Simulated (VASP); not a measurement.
# TaC: structure and properties in VASP, part 2 of 2

Wanted: the relaxed cell of TaC and its properties. The start is a cell from a database of measured crystal structures.

VASP 6.6.1; PBE with D3(BJ); plane waves and PAW (Ta_pv, C).

Still holding for the runs below: This run has no spin polarisation. Its electron count is odd, so without a moment it is a metal by construction. The k-mesh is coarse for a metal.

So far. Step 6 (Zone-centre phonons (PBE + D3(BJ))): The three acoustic modes come out at zero, and all others are real. By the characters of their eigenvectors the optical modes sort into (cm⁻¹) infrared active: T1u 561. Step 7 (Volume scan with PBE + D3(BJ)): The pressure here is 24.02 GPa.

The database entry behind the starting cell differs from later determinations by our own check (0.1 to 0.3 % short, probably kX units), so it need not match the best structure at ambient conditions.

## 8. Volume scan with PBE + D3(BJ) (run 2)

INCAR

```
SYSTEM = TaC
PREC = Accurate
ENCUT = 520
EDIFF = 1E-06
NELM = 100
ISMEAR = 0
SIGMA = 0.05
LREAL = .FALSE.
ALGO = Normal
GGA = PE
IVDW = 12
NBANDS = 13
LORBIT = 11
LWAVE = .FALSE.
LCHARG = .FALSE.
KPAR = 2
ISIF = 2
```

POSCAR

```
TaC
1.0
    0.0000000000      2.1942824065      2.1942824065
    2.1942824065      0.0000000000      2.1942824065
    2.1942824065      2.1942824065      0.0000000000
Ta C
1 1
Direct
    0.0000000000      0.0000000000      0.0000000000
    0.5000000000      0.5000000000      0.5000000000
```

KPOINTS

```
Automatic mesh
0
Gamma
9 9 9
0 0 0
```

Potentials, in the order of the species: Ta_pv and C (PBE family, release 64).

Command:

```console
> mpirun -np 2 vasp_std
```

It took 4 s on 2 MPI ranks of AMD EPYC 9R14 (Zen 4), shared host; peak memory 0.25 GiB; 6.7 s of CPU time.

Numbers from this step:

```
free energy (TOTEN)     : -23.06 eV
energy at zero smearing : -23.06 eV
Fermi energy            : 8.816 eV
pressure                : 15.17 GPa
```

The pressure falls from 24.02 to 15.17 GPa.

The run ends at a pressure of 15.17 GPa.

## 9. Volume scan with PBE + D3(BJ) (run 3)

INCAR is that of step 8.

POSCAR

```
TaC
1.0
    0.0000000000      2.2094158669      2.2094158669
    2.2094158669      0.0000000000      2.2094158669
    2.2094158669      2.2094158669      0.0000000000
Ta C
1 1
Direct
    0.0000000000      0.0000000000      0.0000000000
    0.5000000000      0.5000000000      0.5000000000
```

KPOINTS is that of step 8.

Command:

```console
> mpirun -np 2 vasp_std
```

Run time: 4 s. Hardware: 2 MPI ranks; peak memory 0.24 GiB.

The pressure falls from 15.17 to 7.20 GPa.

The run ends at a pressure of 7.20 GPa.

## 10. Volume scan with PBE + D3(BJ) (run 4)

INCAR is that of step 9.

POSCAR

```
TaC
1.0
    0.0000000000      2.2243448053      2.2243448053
    2.2243448053      0.0000000000      2.2243448053
    2.2243448053      2.2243448053      0.0000000000
Ta C
1 1
Direct
    0.0000000000      0.0000000000      0.0000000000
    0.5000000000      0.5000000000      0.5000000000
```

KPOINTS is that of step 9.

Command:

```console
> mpirun -np 2 vasp_std
```

It took 4 s on 2 MPI ranks; peak memory 0.25 GiB.

The pressure falls from 7.20 to 0.02 GPa.

The run ends at a pressure of 0.02 GPa.

## 11. Volume scan with PBE + D3(BJ) (run 5)

INCAR is that of step 10.

POSCAR

```
TaC
1.0
    0.0000000000      2.2390759949      2.2390759949
    2.2390759949      0.0000000000      2.2390759949
    2.2390759949      2.2390759949      0.0000000000
Ta C
1 1
Direct
    0.0000000000      0.0000000000      0.0000000000
    0.5000000000      0.5000000000      0.5000000000
```

KPOINTS is that of step 10.

Command:

```console
> mpirun -np 2 vasp_std
```

The job ended after 4 s (2 MPI ranks; peak memory 0.24 GiB).

The pressure falls from 0.02 to -6.45 GPa.

The run ends at a pressure of -6.45 GPa.

## 12. Volume scan with PBE + D3(BJ) (run 6)

INCAR is that of step 11.

POSCAR

```
TaC
1.0
    0.0000000000      2.2536158568      2.2536158568
    2.2536158568      0.0000000000      2.2536158568
    2.2536158568      2.2536158568      0.0000000000
Ta C
1 1
Direct
    0.0000000000      0.0000000000      0.0000000000
    0.5000000000      0.5000000000      0.5000000000
```

KPOINTS is that of step 11.

Command:

```console
> mpirun -np 2 vasp_std
```

The job ended after 4 s (2 MPI ranks; peak memory 0.25 GiB).

The pressure falls from -6.45 to -12.27 GPa.

The run ends at a pressure of -12.27 GPa.

## 13. Volume scan with PBE + D3(BJ) (run 7)

A prediction first. A parabola through the 6 pressures of evenly scaled cells so far, P = 0.00 -341.7 t +746 t² GPa with t = ln(V/V₁) and V₁ the volume at scale 1, gives -17.37 GPa at t = +0.0583.

INCAR is that of step 12.

POSCAR

```
TaC
1.0
    0.0000000000      2.2679704850      2.2679704850
    2.2679704850      0.0000000000      2.2679704850
    2.2679704850      2.2679704850      0.0000000000
Ta C
1 1
Direct
    0.0000000000      0.0000000000      0.0000000000
    0.5000000000      0.5000000000      0.5000000000
```

KPOINTS is that of step 12.

Command:

```console
> mpirun -np 2 vasp_std
```

The job ended after 4 s (2 MPI ranks; peak memory 0.25 GiB; 6.8 s of CPU time).

The pressure falls from -12.27 to -17.51 GPa. The parabola predicted -17.37 GPa, +0.14 GPa off.

## 14. Comparing the runs

Times are for 2 MPI ranks of AMD EPYC 9R14 (Zen 4), shared host. The series side by side:

| no. | volume scale | energy above the lowest point (meV/atom) | pressure (GPa) | time | memory (GiB) |
| --- | --- | --- | --- | --- | --- |
| 1 | 0.94 | 47.33 | 24.02 | 4 s | 0.25 |
| 2 | 0.96 | 20.39 | 15.17 | 4 s | 0.25 |
| 3 | 0.98 | 4.99 | 7.198 | 4 s | 0.24 |
| 4 | 1 | 0 | 0.01798 | 4 s | 0.25 |
| 5 | 1.02 | 4.39 | -6.445 | 4 s | 0.24 |
| 6 | 1.04 | 17.2 | -12.27 | 4 s | 0.25 |
| 7 | 1.06 | 37.63 | -17.51 | 4 s | 0.25 |

## 15. Fit for PBE + D3(BJ)

This step: Birch-Murnaghan fit, PBE with D3(BJ); plane waves and PAW (VASP 6.6.1).

Derived from the runs above.

This step gave:

| Property | Result |
| --- | --- |
| pressure derivative of the bulk modulus | 4.228 |
| r.m.s. error of the fit | 5.28e-6 eV/atom |
| minimum inside the sampled range | yes |
| bulk modulus | 340.2 GPa |
| equilibrium volume of the fit | 11.01 Å³/atom |

The energy above the fitted minimum by volume:

| volume (Å³/atom) | energy above the fitted minimum (eV/atom) |
| --- | --- |
| 10.345 | 0.0473 |
| 10.565 | 0.0204 |
| 10.785 | 0.00498 |
| 11.005 | -3.4e-6 |
| 11.226 | 0.00439 |
| 11.446 | 0.0172 |
| 11.666 | 0.0376 |

The fitted volume lies +0.03 % from the relaxed one.

## 16. Outcome

* relaxed volume: 11.01 Å³/atom
* relaxed conventional cell a, b, c: 4.449, 4.449, 4.449 Å
* space group after relaxing, within 0.02 Å: Fm-3m (No. 225)
* band gap: none, a metal
* DOS at the Fermi level: 0.623 states/eV/cell
* highest zone-centre mode: 561 cm⁻¹
* bulk modulus from the fit: 340 GPa
* volume from the fit: 11.0 Å³/atom

**Reading.** With PBE + D3(BJ), TaC relaxes to 11.01 Å³/atom in space group Fm-3m (held by the symmetry of the run), comes out as a metal and has a bulk modulus of 340 GPa. Against the listed cell the volume lies +0.2 %. Band structure (PBE + D3(BJ)): Of the bands kept, 3 cross the Fermi level on this path. Zone-centre phonons (PBE + D3(BJ)): The highest mode in this list at Γ, 561.3 cm⁻¹, is mostly motion of C (94 % of the kinetic energy). Spin-orbit coupling is left out, and with elements this heavy it would split and shift bands near the Fermi level. The k-sampling is coarse for a metal, so the Fermi level, pressures and the shape of the cell carry errors. With an odd electron count and no spin the cell is a metal by construction. Modes at Γ alone can't show that the crystal is stable at other wave vectors. No search among competing phases was made, and a listed structure need not be the one stable at ambient conditions. All values are for a static lattice at zero temperature.

[Lines on the potential files, build, host, timing and source positions are cut from VASP's logs without a mark.]

[Logs are printed without paths, hosts, clocks, repeated set-up lines and the standing remarks that a program may print on its own settings, such as how far it seeks lower states.]

[Hosts, paths, dates, database ids (printed as entryN), source tags and the programs' standing remarks are cut or masked in the printed files.]

[A measured line is paired with the nearest computed mode of its activity, which favours agreement.]

[In band tables of VASP the shares of atoms and orbitals are scaled to a sum of 1 inside the atoms' spheres.]
